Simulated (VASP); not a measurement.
# EuZn2P2: what each functional gives, and what it costs, part 4 of 9

Wanted: bands and gap of EuZn2P2 from one functional after another. The start is a computed cell from the Materials Project.

VASP 6.6.1, plane waves and PAW; the level of theory is named at each step.

So far, gap on the k-mesh (eV): step 2 (magnetic order: ferromagnetic) 0.0910.

## Step 5: Magnetic order: antiferromagnetic, q = (1/2, 1/2, 0)

Level of this step: PBEsol, DFT+U (Eu f 6 eV), spin-polarised from an antiferromagnetic start; plane waves and PAW (Eu, Zn, P) (VASP).

Next, a pattern with opposite moments, which needs a doubled cell; q is given in the reciprocal vectors of the primitive cell.

The input, INCAR:

```
SYSTEM = EuZn2P2
PREC = Accurate
ENCUT = 450
EDIFF = 1E-06
NELM = 150
ISMEAR = -1
SIGMA = 0.05
LREAL = .FALSE.
ALGO = Normal
GGA = PS
NBANDS = 68
ISPIN = 2
MAGMOM = 7 -7 0 0 0 0 0 0 0 0
LDAU = .TRUE.
LDAUTYPE = 2
LDAUL = 3 -1 -1
LDAUU = 6 0 0
LDAUJ = 0 0 0
LDAUPRINT = 1
LASPH = .TRUE.
LMAXMIX = 6
AMIX = 0.2
BMIX = 1E-04
AMIX_MAG = 0.8
BMIX_MAG = 1E-04
LORBIT = 11
LWAVE = .FALSE.
LCHARG = .FALSE.
KPAR = 8
ISIF = 2
```

The input, POSCAR:

```
EuZn2P2
1.0
    8.1283762370      0.0000000000      0.0000000000
    2.0320940592      3.5196901564      0.0000000000
    0.0000000000      0.0000000000      6.9107270400
Eu Zn P
2 4 4
Direct
    0.0000000000      0.0000000000      0.0000000000
    0.5000000000      0.0000000000      0.0000000000
    0.1666666700      0.3333333300      0.3659414300
    0.6666666700      0.3333333300      0.3659414300
    0.8333333300      0.6666666700      0.6340585700
    0.3333333300      0.6666666700      0.6340585700
    0.1666666700      0.3333333300      0.7297661800
    0.6666666700      0.3333333300      0.7297661800
    0.8333333300      0.6666666700      0.2702338200
    0.3333333300      0.6666666700      0.2702338200
```

The input, KPOINTS:

```
Automatic mesh
0
Gamma
6 6 4
0 0 0
```

The projector-augmented-wave data sets are Eu, Zn and P (PBE family, release 64).

Started as:

```console
$ mpirun -np 8 vasp_std
```

Output:

```text
[... set-up lines as in an earlier step ...]
 entering main loop
       N       E                     dE             d eps       ncg     rms          rms(c)
DAV:   1     0.811700358988E+03    0.81170E+03   -0.36485E+04 22968   0.481E+03
DAV:   2     0.176513221651E+03   -0.63519E+03   -0.56217E+03 19612   0.607E+02
DAV:   3    -0.192362798051E+02   -0.19575E+03   -0.18698E+03 18832   0.240E+02
DAV:   4    -0.450227414952E+02   -0.25786E+02   -0.25437E+02 24848   0.893E+01
DAV:   5    -0.490976717655E+02   -0.40749E+01   -0.40610E+01 29832   0.312E+01    0.797E+01
DAV:   6    -0.583005131805E+02   -0.92028E+01   -0.13935E+01 27120   0.473E+01    0.388E+01
DAV:   7    -0.586295434432E+02   -0.32903E+00   -0.54755E+00 29496   0.272E+01    0.219E+01
DAV:   8    -0.585204998173E+02    0.10904E+00   -0.94505E-01 29000   0.109E+01    0.153E+01
DAV:   9    -0.584744948166E+02    0.46005E-01   -0.34494E-01 28256   0.103E+01    0.904E+00
DAV:  10    -0.584982434914E+02   -0.23749E-01   -0.26964E-01 27152   0.410E+00    0.521E+00
DAV:  11    -0.584933009709E+02    0.49425E-02   -0.62148E-02 29928   0.217E+00    0.488E+00
DAV:  12    -0.584957435322E+02   -0.24426E-02   -0.30262E-02 25460   0.602E-01    0.320E+00
DAV:  13    -0.584938856529E+02    0.18579E-02   -0.11128E-02 28996   0.936E-01    0.360E+00
DAV:  14    -0.584936729737E+02    0.21268E-03   -0.63039E-03 25772   0.386E-01    0.263E+00
DAV:  15    -0.584938228587E+02   -0.14988E-03   -0.16967E-03 28612   0.286E-01    0.107E+00
DAV:  16    -0.584938792361E+02   -0.56377E-04   -0.56722E-04 25444   0.105E-01    0.509E-01
DAV:  17    -0.584938863228E+02   -0.70867E-05   -0.25081E-04 28184   0.117E-01    0.138E-01
DAV:  18    -0.584938891157E+02   -0.27930E-05   -0.93773E-05 23884   0.522E-02    0.882E-02
DAV:  19    -0.584938929922E+02   -0.38764E-05   -0.40678E-05 27360   0.452E-02    0.371E-02
DAV:  20    -0.584938936820E+02   -0.68980E-06   -0.12772E-05 19580   0.186E-02    0.131E-02
DAV:  21    -0.584938934415E+02    0.24044E-06   -0.17058E-06 12648   0.246E-02
   1 F= -.58493893E+02 E0= -.58493580E+02  d E =-.626626E-03  mag=     0.0000
```

The job ended after 3.4 min (8 MPI ranks of AMD EPYC 9R45, shared host; peak memory 7.7 GiB).

OUTCAR, selected parts (step 5):

```text
   k-points           NKPTS =     56   k-points in BZ     NKDIM =     56   number of bands    NBANDS=     68

   ENCUT  =  450.0 eV  33.07 Ry    5.75 a.u.  14.06  7.03 11.95*2*pi/ulx,y,z

   NELECT =     102.0000    total number of electrons

atom =   1  type =  1  l = 3

 onsite density matrix

spin component  1

  0.9690  0.0002  0.0000 -0.0003 -0.0000 -0.0001  0.0000
  0.0002  0.9719  0.0002  0.0001  0.0036  0.0000  0.0001
  0.0000  0.0002  0.9694  0.0000 -0.0002  0.0039 -0.0003
 -0.0003  0.0001  0.0000  0.9749 -0.0000 -0.0001  0.0000
 -0.0000  0.0036 -0.0002 -0.0000  0.9697  0.0002 -0.0002
 -0.0001  0.0000  0.0039 -0.0001  0.0002  0.9719  0.0002
  0.0000  0.0001 -0.0003  0.0000 -0.0002  0.0002  0.9743

spin component  2

  0.0013 -0.0000 -0.0000  0.0010  0.0000  0.0000 -0.0000
 -0.0000  0.0026 -0.0000 -0.0000 -0.0004  0.0000 -0.0000
 -0.0000 -0.0000  0.0013  0.0000  0.0000 -0.0004 -0.0000
  0.0010 -0.0000  0.0000  0.0011 -0.0000  0.0000 -0.0000
  0.0000 -0.0004  0.0000 -0.0000  0.0013 -0.0000 -0.0000
  0.0000  0.0000 -0.0004  0.0000 -0.0000  0.0026 -0.0000
 -0.0000 -0.0000 -0.0000 -0.0000 -0.0000 -0.0000  0.0007

 occupancies and eigenvectors

  o =  0.0002  v =  0.0000  0.0000  0.0000  0.0000  0.0000  0.0000  0.0000  0.6770 -0.0011  0.0045 -0.7359 -0.0078  0.0006 -0.0000      0.0000  0.0000  0.0000  0.0000  0.0000  0.0000  0.0000  0.0000  0.0000  0.0000  0.0000  0.0000  0.0000  0.0000
  o =  0.0007  v =  0.0000  0.0000  0.0000  0.0000  0.0000  0.0000  0.0000 -0.0000 -0.0072 -0.0386  0.0000 -0.0223 -0.0124 -0.9989      0.0000  0.0000  0.0000  0.0000  0.0000  0.0000  0.0000  0.0000  0.0000  0.0000  0.0000  0.0000  0.0000  0.0000
  o =  0.0012  v =  0.0000  0.0000  0.0000  0.0000  0.0000  0.0000  0.0000 -0.0000 -0.1479 -0.8263  0.0000 -0.4771 -0.2561  0.0469      0.0000  0.0000  0.0000  0.0000  0.0000  0.0000  0.0000  0.0000  0.0000  0.0000  0.0000  0.0000  0.0000  0.0000
  o =  0.0012  v =  0.0000  0.0000  0.0000  0.0000  0.0000  0.0000  0.0000  0.0135  0.2410 -0.4802  0.0001  0.8317 -0.1391  0.0000      0.0000  0.0000  0.0000  0.0000  0.0000  0.0000  0.0000  0.0000  0.0000  0.0000  0.0000  0.0000  0.0000  0.0000
  o =  0.0022  v =  0.0000  0.0000  0.0000  0.0000  0.0000  0.0000  0.0000 -0.7351 -0.0356 -0.0111 -0.6764  0.0193  0.0206  0.0000      0.0000  0.0000  0.0000  0.0000  0.0000  0.0000  0.0000  0.0000  0.0000  0.0000  0.0000  0.0000  0.0000  0.0000
  o =  0.0027  v =  0.0000  0.0000  0.0000  0.0000  0.0000  0.0000  0.0000 -0.0345  0.8311  0.1388 -0.0300 -0.2403 -0.4798 -0.0000      0.0000  0.0000  0.0000  0.0000  0.0000  0.0000  0.0000  0.0000  0.0000  0.0000  0.0000  0.0000  0.0000  0.0000
  o =  0.0028  v =  0.0000  0.0000  0.0000  0.0000  0.0000  0.0000  0.0000  0.0000  0.4776 -0.2564  0.0000 -0.1480  0.8272 -0.0005      0.0000  0.0000  0.0000  0.0000  0.0000  0.0000  0.0000  0.0000  0.0000  0.0000  0.0000  0.0000  0.0000  0.0000
  o =  0.9664  v = -0.0000 -0.2927  0.7006  0.0000  0.4045 -0.5070  0.0526  0.0000  0.0000  0.0000  0.0000  0.0000  0.0000  0.0000      0.0000  0.0000  0.0000  0.0000  0.0000  0.0000  0.0000  0.0000  0.0000  0.0000  0.0000  0.0000  0.0000  0.0000
  o =  0.9672  v =  0.0920 -0.5187 -0.3977  0.0125  0.6888  0.2995 -0.0000  0.0000  0.0000  0.0000  0.0000  0.0000  0.0000  0.0000      0.0000  0.0000  0.0000  0.0000  0.0000  0.0000  0.0000  0.0000  0.0000  0.0000  0.0000  0.0000  0.0000  0.0000
  o =  0.9690  v =  0.9938  0.0312  0.0444  0.0566 -0.0769 -0.0180  0.0000  0.0000  0.0000  0.0000  0.0000  0.0000  0.0000  0.0000      0.0000  0.0000  0.0000  0.0000  0.0000  0.0000  0.0000  0.0000  0.0000  0.0000  0.0000  0.0000  0.0000  0.0000
  o =  0.9743  v = -0.0000 -0.0180 -0.0786  0.0000 -0.0454 -0.0312  0.9952  0.0000  0.0000  0.0000  0.0000  0.0000  0.0000  0.0000      0.0000  0.0000  0.0000  0.0000  0.0000  0.0000  0.0000  0.0000  0.0000  0.0000  0.0000  0.0000  0.0000  0.0000
[...]
o =  0.9690  v =  0.0000  0.0000  0.0000  0.0000  0.0000  0.0000  0.0000  0.9938  0.0312  0.0444  0.0566 -0.0769 -0.0180  0.0000      0.0000  0.0000  0.0000  0.0000  0.0000  0.0000  0.0000  0.0000  0.0000  0.0000  0.0000  0.0000  0.0000  0.0000
  o =  0.9743  v =  0.0000  0.0000  0.0000  0.0000  0.0000  0.0000  0.0000 -0.0000 -0.0180 -0.0786  0.0000 -0.0454 -0.0312  0.9952      0.0000  0.0000  0.0000  0.0000  0.0000  0.0000  0.0000  0.0000  0.0000  0.0000  0.0000  0.0000  0.0000  0.0000
  o =  0.9745  v =  0.0000  0.0000  0.0000  0.0000  0.0000  0.0000  0.0000 -0.0361 -0.6764  0.2936  0.2092 -0.5086  0.3905 -0.0000      0.0000  0.0000  0.0000  0.0000  0.0000  0.0000  0.0000  0.0000  0.0000  0.0000  0.0000  0.0000  0.0000  0.0000
  o =  0.9748  v =  0.0000  0.0000  0.0000  0.0000  0.0000  0.0000  0.0000  0.0000  0.4050  0.5029 -0.0000  0.2904  0.7014  0.0823      0.0000  0.0000  0.0000  0.0000  0.0000  0.0000  0.0000  0.0000  0.0000  0.0000  0.0000  0.0000  0.0000  0.0000
  o =  0.9749  v =  0.0000  0.0000  0.0000  0.0000  0.0000  0.0000  0.0000  0.0511 -0.1498  0.0604 -0.9762 -0.1046  0.0865 -0.0000      0.0000  0.0000  0.0000  0.0000  0.0000  0.0000  0.0000  0.0000  0.0000  0.0000  0.0000  0.0000  0.0000  0.0000

 E-fermi :   4.2018

 spin component 1
 k-point     1 :       0.0000    0.0000    0.0000
  band No.  band energies     occupation
    ...
     47       3.0408      1.00000
     48       3.1209      1.00000
     49       4.0160      0.97621
     50       4.0220      0.97325
     51       4.0295      0.96908
     52       4.3983      0.01924
     53       4.7458      0.00002
     54       5.3148      0.00000
     55       5.8497      0.00000
     56       6.4545      0.00000
    ...

 k-point     2 :       0.1667   -0.0000    0.0000
  band No.  band energies     occupation
    ...
     47       3.0391      1.00000
     48       3.1297      1.00000
     49       3.4985      1.00000
     50       3.8528      0.99907
     51       3.8697      0.99870
     52       4.4732      0.00437
     53       5.1575      0.00000
     54       5.4657      0.00000
     55       6.2225      0.00000
     56       6.7312      0.00000
    ...

  Total       -1.9879640     -1.9577505     -1.4718680      0.0261657     -0.0035544      0.0061565
  in kB      -16.1096882    -15.8648492    -11.9274461      0.2120369     -0.0288037      0.0498896
  external PRESSURE =     -14.6339945 kB  Pullay stress =       0.0000000 kB

 POSITION                                       TOTAL-FORCE (eV/Angst)
 -----------------------------------------------------------------------------------
      0.00000      0.00000      0.00000         0.000000      0.000000      0.000000
      4.06419      0.00000      0.00000         0.000000      0.000000      0.000000
      2.03209      1.17323      2.52892        -0.000524      0.000303      0.051015
      6.09628      1.17323      2.52892        -0.000524      0.000303      0.051015
      8.12838      2.34646      4.38181         0.000524     -0.000303     -0.051015
      4.06419      2.34646      4.38181         0.000524     -0.000303     -0.051015
      2.03209      1.17323      5.04321        -0.000864      0.000499     -0.003977
      6.09628      1.17323      5.04321        -0.000864      0.000499     -0.003977
      8.12838      2.34646      1.86751         0.000864     -0.000499      0.003977
      4.06419      2.34646      1.86751         0.000864     -0.000499      0.003977
 -----------------------------------------------------------------------------------
    total drift:                                0.000000      0.000000      0.000000

  FREE ENERGIE OF THE ION-ELECTRON SYSTEM (eV)
  ---------------------------------------------------
  free  energy   TOTEN  =       -58.4938934415 eV

  energy  without entropy=      -58.4932668159  energy(sigma->0) =      -58.49358013

 magnetization (x)
# of ion       s       p       d       f       tot
--------------------------------------------------
    1       -0.011  -0.102   0.052   6.783   6.722
    2        0.011   0.102  -0.052  -6.783  -6.722
    3        0.000   0.002  -0.000   0.000   0.003
    4       -0.000  -0.002   0.000   0.000  -0.003
    5        0.000   0.002  -0.000   0.000   0.003
    6       -0.000  -0.002   0.000   0.000  -0.003
    7       -0.002  -0.004   0.000   0.000  -0.005
    8        0.002   0.004   0.000   0.000   0.005
    9       -0.002  -0.004   0.000   0.000  -0.005
   10        0.002   0.004   0.000   0.000   0.005
--------------------------------------------------
tot          0.000   0.000   0.000  -0.000  -0.000

[... 1 part as in an earlier step ...]

[... 14 further parts left out ...]
```

Numbers from this step:

```
irreducible k-points           : 56
free energy (TOTEN)            : -58.4939 eV
energy at zero smearing        : -58.4936 eV
Fermi energy                   : 4.202 eV
pressure                       : -1.463 GPa
conduction bottom at k         : 0, 0.5, 0
gap on the k-mesh              : 0.3339 eV
least direct gap on the k-mesh : 0.3688 eV
```

Force by atom:

```csv
atom,x (eV/Å),y (eV/Å),z (eV/Å),size
Eu1,0.0000,0.0000,0.0000,0.0000
Eu2,0.0000,0.0000,0.0000,0.0000
Zn3,-0.0005,0.0003,0.0510,0.0510
Zn4,-0.0005,0.0003,0.0510,0.0510
Zn5,0.0005,-0.0003,-0.0510,0.0510
Zn6,0.0005,-0.0003,-0.0510,0.0510
P7,-0.0009,0.0005,-0.0040,0.0041
P8,-0.0009,0.0005,-0.0040,0.0041
P9,0.0009,-0.0005,0.0040,0.0041
P10,0.0009,-0.0005,0.0040,0.0041
```

The energy lies -1.2 meV an atom from the first pattern. The run ends antiferromagnetic with a largest moment of 6.72 μB, and the mesh shows a gap of 0.33 eV.

## Step 6: The orders side by side

This step: collinear orders at PBEsol, DFT+U (Eu f 6 eV); plane waves and PAW (VASP 6.6.1).

No new run; the numbers come from the runs before.

Patterns, by row:

```csv
start,atoms,energy less that of the first (meV/atom),largest site moment (μB),end state
ferromagnetic,5,0,6.72,ferromagnetic
"antiferromagnetic, q = (0, 0, 1/2)",10,0,6.73,antiferromagnetic
"antiferromagnetic, q = (1/2, 1/2, 1/2)",10,-1.1,6.72,antiferromagnetic
"antiferromagnetic, q = (1/2, 1/2, 0)",10,-1.2,6.72,antiferromagnetic
```

The session goes on in this state: antiferromagnetic, q = (1/2, 1/2, 1/2). It is not the lowest: another run lies 0.06 meV an atom lower. Differences this small don't decide the order on unrelaxed cells. The search used PBEsol + U; the runs below name their own level.

(Continued in part 5 of 9.)

[Lines on the potential files, build, host, timing and source positions are cut from VASP's logs without a mark.]

[Logs are printed without paths, hosts, clocks, repeated set-up lines and the standing remarks that a program may print on its own settings, such as how far it seeks lower states.]

[Hosts, paths, dates, database ids (printed as entryN), source tags and the programs' standing remarks are cut or masked in the printed files.]

[A measured line is paired with the nearest computed mode of its activity, which favours agreement.]

[In band tables of VASP the shares of atoms and orbitals are scaled to a sum of 1 inside the atoms' spheres.]
